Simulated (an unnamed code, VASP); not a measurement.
# GaAs in two plane-wave programs, part 2 of 2

One calculation is typed for both programs; each brings its own data sets and cutoff. How far apart do they land? The cell is taken from a series of VASP runs on this material, whose earlier steps may have relaxed, scaled or displaced it; both programs get it as it stands.

VASP 6.6.1 and the unnamed code.

So far: The starting structure; VASP: zone-centre phonons, PBEsol with D3(BJ).

### 3. The unnamed code: zone-centre phonons, PBEsol with D3(BJ)

Level of this step: the unnamed code beside VASP: Kohn-Sham DFT, plane waves, PBEsol with D3(BJ) (unnamed code).

The unnamed code runs on its default PAW (the set named soft_2) files.

The same cell, functional, mesh and smearing now go to the unnamed code, which takes its cutoff from its data sets.

Input file input.yaml:

```yaml
crystal:
  lattice:
    - [0.0, 2.8026846364, 2.8026846364]
    - [2.8026846364, 0.0, 2.8026846364]
    - [2.8026846364, 2.8026846364, 0.0]
  atoms:
    - { symbol: As, position: [0.75, 0.75, 0.75] }
    - { symbol: Ga, position: [0.0, 0.0, 0.0] }
hamiltonian:
  xc: pbesol
  pseudopotentials: { kind: paw }
  dispersion: d3bj
kpoints:
  mp_grid: { grid: [10, 10, 10] }
scf:
  occupations: { method: gaussian, width: 0.03 }
phonons:
  method: dfpt
  qpoints: [[0, 0, 0]]
```

Launch:

```
$ dft run input.yaml --threads 4 --pin off --max-ram 9216MiB --backend cpu --events-out ev --progress --plain --runs-dir out
```

Numbers of over 12 decimals in the logs are rounded to 6 here.

Output:

```text
zone centre: on kpoints.mp_grid the ground state, and the responses unless they are solved on pairs of k-points, stand on 102 of the mesh's 1000 k-points, reduced under 8 symmetry operations, with k and −k counted as one. Each operation leaves every solved displacement unchanged or reverses it
Engine: dft, aarch64-unknown-linux-gnu
Pseudopotentials: kind: paw
Pseudopotential: As, paw, valence charge 15, recommended cutoff 420 eV (normal), As.paw
Pseudopotential: Ga, paw, valence charge 13, recommended cutoff 420 eV (normal), Ga.paw
Functional definition: PBEsol
  exchange = pbesol_x
  correlation = pbesol_c
Crystal: 2 atoms, lattice volume = 44.030 Å³
Basis set: ecut = 420 eV, 869 PW (Γ), exchange–correlation on 54×54×54 points (8 copies of the dense FFT grid, shifted against one another)
Bands: 18, of which v1, the nominal top of the filled ones, is band 14 counted from 1 (13 counted from 0)
Symmetry: 24 space group operations
k-points: 102 of 1000 (irreducible under 8 space group operations, time reversal used)
Non-local potential: As, projectors of the file, l = 0: 2, l = 1: 2, l = 2: 3, l = 3: 1
Non-local potential: Ga, projectors of the file, l = 0: 2, l = 1: 2, l = 2: 3, l = 3: 1
PAW form: soft (Blöchl's): semilocal exchange-correlation on the pseudo side does not see the compensation charge
PAW frozen core: As, regenerated for the run's functional, and the local potential with it (the file was generated under x = pbe(κ = 0.804, μ = 0.219515), c = pbe(β = 0.066725))
PAW frozen core: Ga, regenerated for the run's functional, and the local potential with it (the file was generated under x = pbe(κ = 0.804, μ = 0.219515), c = pbe(β = 0.066725))
PAW one-centre angular grid: As, 590 points (default); XC on 64 Gauss nodes
PAW one-centre angular grid: Ga, 590 points (default); XC on 64 Gauss nodes
Initial density: superposition of atomic densities (neutral atoms: chi_scale 0, normalization atom), corrected by the library's trained network
Initial wavefunctions: pseudopotential atomic-orbital guess
Functional: x = pbesol(κ = 0.804, μ = 0.123457), c = pbesol(β = 0.046)
SCF iter   1: F=—  HF=-8557.467903 eV  |F-HF|=—  |Δ(HF+E_count)|=         —  Δρ=3.34e-3  dr2=7.66e-3  ethr=1.77e-3  ⟨swp⟩=6.0  Hψ=8697  notcnv=0
preconditioner: auto → none  [insulator: Δε(μ)=0.623 eV  Ē_g=15.524 eV  σ=0.030 eV  W_gap=1.00  n_scr=14 (ndim 8)  ℏωp=23.7 eV  f_vac=0.078  D(μ)=0.00/eV (n_scr^D=0)  ε∞_Penn≈3.3]
SCF iter   2: F=—  HF=-8557.464817 eV  |F-HF|=—  |Δ(HF+E_count)|=   3.09e-3  Δρ=1.20e-3  dr2=5.44e-4  ethr=2.74e-5  ⟨swp⟩=2.3  Hψ=3738  notcnv=0
SCF iter   3: F=—  HF=-8557.464847 eV  |F-HF|=—  |Δ(HF+E_count)|=   2.95e-5  Δρ=4.34e-4  dr2=8.22e-5  ethr=1.94e-6  ⟨swp⟩=2.0  Hψ=2754  notcnv=0
SCF iter   4: F=—  HF=-8557.464846 eV  |F-HF|=—  |Δ(HF+E_count)|=   3.87e-7  Δρ=2.15e-4  dr2=1.22e-5  ethr=2.94e-7  ⟨swp⟩=2.0  Hψ=2754  notcnv=0
SCF iter   5: F=—  HF=-8557.464852 eV  |F-HF|=—  |Δ(HF+E_count)|=   5.39e-6  Δρ=3.66e-5  dr2=3.22e-7  ethr=4.36e-8  ⟨swp⟩=2.0  Hψ=2754  notcnv=0
SCF iter   6: F=—  HF=-8557.464851 eV  |F-HF|=—  |Δ(HF+E_count)|=   5.06e-7  Δρ=3.23e-6  dr2=3.25e-9  ethr=1.15e-9  ⟨swp⟩=2.0  Hψ=2206  notcnv=0
SCF iter   7: F=—  HF=-8557.464851 eV  |F-HF|=—  |Δ(HF+E_count)|=   2.32e-9  Δρ=9.54e-7  dr2=1.84e-10  ethr=1.16e-11  ⟨swp⟩=2.0  Hψ=3264  notcnv=0
SCF iter   8: F=-8557.464851 eV  HF=-8557.464851 eV  |F-HF|=1.82e-12  |Δ(HF+E_count)|=  3.35e-10  Δρ=7.78e-8  dr2=1.50e-12  ethr=1.00e-12  ⟨swp⟩=4.0  Hψ=9262  notcnv=0
SCF 1 converged in 8 iterations: F = -8557.464851 eV  dr2 = 1.50e-12
  greatest PAW one-centre occupation: 0.999 electrons in one spin orbital (limit 2), on the As atom at site 0 (counted from 0), in its partial waves of l = 2
DFPT response loops at Γ: preconditioner auto → none (the input reference at scf.mixing.eps_inf says where Resta's filter doesn't serve); β = 0.50; Broyden in place of MSR1
SCF converged after 8 iterations
Free energy (F): -8557.464851 eV
Harris-Foulkes:  -8557.464851 eV  (|F-HF|=1.82e-12)
Internal energy: -8557.464851 eV  (E = F + TS)
E sigma→0 (E₀):  -8557.464851 eV
Fermi energy:    8.722410 eV
--- Per-component energies (eV) ---
  E_band       = -307.780456
  E_kinetic    = 220.156826
  E_local      = -3881.166898  (includes V_loc(G=0)·N_el)
  E_nonlocal   = -242.331862
  E_hartree    = 1956.914336
  E_xc         = -147.670411
  E_vxc        = -137.991506  (∫ρ·V_xc dr)
  E_paw        = -3742.585192  (= ΣΔE_a)
  E_vpaw       = -180.275564  (= ΣTr[D̂ρ^β])
  E_aug_tail   = -0.000097  (compensation charges beyond the density's cutoff)
  E_ewald      = -2721.996811
  E_disp       = -0.614148  (pairwise vdW)
  E_core_change = 1.829407  (= ΣΔE_core)
  E_smearing   = -0.000000  (= −TS)
  E_closure    = 0.000000  (closes the sum)
  Σ components = -8557.464851   (vs F -8557.464851, Δ=0.00e0)
--- Band table (eV; the first three rows and the last of 102) ---
  k-point 0: bands = [... 10 lower, -4.5369, 8.4043, 8.4043, 8.4043, 9.0390, 12.1112, 12.1112, 12.1112]
  k-point 1: bands = [... 10 lower, -4.4141, 6.8901, 8.2375, 8.2375, 9.9641, 12.3562, 12.3562, 12.3756]
  k-point 2: bands = [... 10 lower, -4.0617, 5.0536, 7.8804, 7.8804, 10.0216, 12.8281, 12.8281, 13.5979]
  k-point 101: bands = [... 10 lower, -1.8513, 1.6248, 4.7888, 4.9614, 12.2475, 12.4692, 14.7302, 15.0939]
--- Phonons (Γ-DFPT): 2 representative perturbations + reference, on 102 of 1000 k-points (Σ response iterations 6) ---
  k mesh reduced under 8 symmetry operations, with k and −k counted as one. Each operation leaves every solved displacement unchanged or reverses it
  ASR residual: 4.507e-5 → 0.000e0 eV/Å²; symmetrization residual: 5.400e-7 eV/Å²
  pairwise dispersion correction: d3bj (s6 = 1.0, s8 = 2.9491, a1 = 0.4466, a2_bohr = 6.1742), with the weights of each atom's references fixed at the reference crystal's, and the forces and stress that the weights' published response gives there kept as a pressure on the atom's counted neighbours (hamiltonian.dispersion)
  ASR residual per site (eV/Å²): 4.51e-5 1.77e-6
  Γ frequencies (cm⁻¹): 0.00 0.00 0.00 271.86 271.86 271.86
  non-analytic LO–TO correction: not included (Born effective charges unavailable; polar crystals: no LO–TO splitting at Γ)
--- Phonons (arbitrary-q DFPT): 1 explicit q-point ---
  q = [0, 0, 0] (of the zone-centre solve; hermiticity 1.10e-7, symmetrization 4.38e-13): -0.00 -0.00 0.00 271.86 271.86 271.86
  sum rule: each row above includes the acoustic sum rule's correction from the zone centre's row sums; it moved no ω² by more than (0.40 cm⁻¹)²
```

It took 13 s on 4 threads of Arm Neoverse N1, shared host; peak memory 0.55 GiB; 49 s of CPU time.

Reading the cycles: dr2 is the Hartree energy of the density residual (eV), the measure of convergence; HF is the Harris–Foulkes estimate of the energy, which meets the free energy F at convergence.

### 4. Side by side

Known differences besides the potentials themselves: the data sets hold 28 valence electrons in the unnamed code (default PAW (the set named soft_2) files) and 18 in VASP; the cutoff is 420 eV in the unnamed code and 450 eV in VASP; the unnamed code makes its cores anew for this functional, VASP keeps those of its PBE data sets; VASP leaves aspherical gradient terms in its spheres out (LASPH is not set), the unnamed code keeps them; the unnamed code takes the dispersion share of the force constants at frozen C6 weights, VASP differentiates the full forces; VASP uses finite displacements, the unnamed code perturbation theory. Total energies have different zeros and are not compared.

The two programs side by side:

```
                  quantity  unnamed  VASP  difference
optical mode 1 to 3 (cm⁻¹)   271.9  272.2     -0.12 %
```

Modes are paired by rising frequency and degeneracy, not by their patterns, so a pair may still set unlike modes beside each other.

### 5. What came out

| Quantity | Value |
| --- | --- |
| r.m.s. difference of the optical zone-centre modes, each program's sorted by frequency (zone-centre phonons, PBEsol with D3(BJ)) | 0.32 cm⁻¹ |

The r.m.s. difference of the optical zone-centre modes, each program's sorted by frequency is 0.32 cm⁻¹ (zone-centre phonons, PBEsol with D3(BJ)). 1 further run of this series is not shown here. How closely two codes agree says nothing of how well the functional describes the real material.

[Lines on the potential files, build, host, timing and source positions are cut from VASP's logs without a mark.]

[Logs are printed without paths, hosts, clocks, repeated set-up lines and the standing remarks that a program may print on its own settings, such as how far it seeks lower states.]

[Hosts, paths, dates, database ids (printed as entryN), source tags and the programs' standing remarks are cut or masked in the printed files.]
